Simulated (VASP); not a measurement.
A run of VASP 6.6.1:

Contents of INCAR:

```
PREC     = Accurate       # precision mode
ENCUT    = 600            # plane-wave cutoff, eV
EDIFF    = 1E-7           # SCF threshold, eV
ISMEAR   = 1              # smearing method
SIGMA    = 0.1            # smearing width, eV
LREAL    = False          # projectors in reciprocal space
LASPH    = True           # aspherical terms in the spheres
NELM     = 100            # most SCF steps
ALGO     = Fast           # electronic algorithm
ISIF     = 3              # what is computed and relaxed
LWAVE    = False          # write WAVECAR
LCHARG   = False          # write CHGCAR
GGA      = PE             # functional
IBRION   = 2              # ionic algorithm
NSW      = 40             # ionic steps
EDIFFG   = -0.02          # ionic threshold
```

KPOINTS

```
Automatic mesh
0
Gamma
  8 8 4
```

Contents of POSCAR:

```
Be3Ir
1.0
    0.0000000000     -3.2632161000      0.0000000000
   -3.2632161000      0.0000000000      0.0000000000
    0.0000000000      0.0000000000     -7.2511445800
Be Ir
6 2
Direct
    0.1001085100      0.5751650700      0.2384620700
    0.3998914900      0.9248349300      0.7615379300
    0.4124182300      0.9570946600      0.2487738400
    0.0875817700      0.5429053400      0.7512261600
    0.5154860600      0.5571585700      0.9937076200
    0.9845139400      0.9428414300      0.5062923800
    0.5586579700      0.5932395200      0.5458425900
    0.9413420300      0.9067604800      0.9541574100
```

Potentials or basis: VASP PAW PBE potentials, release 64 (Be, Ir).

Command:

```sh
$ cat potpaw_PBE.64/Be/POTCAR potpaw_PBE.64/Ir/POTCAR > POTCAR
$ mpirun -np 1 vasp_std > vasp.out
```

Hardware: 1 thread of AMD EPYC 9R45 96-Core Processor (Zen 5), on a shared host.

Q: Estimate the wall time of this run.

A: Run time: 40 min on 1 thread of AMD EPYC 9R45 96-Core Processor (Zen 5), with other jobs on the host, peak memory 0.37 GiB. Counts: scf iterations 239, k points 132, ion steps 20.
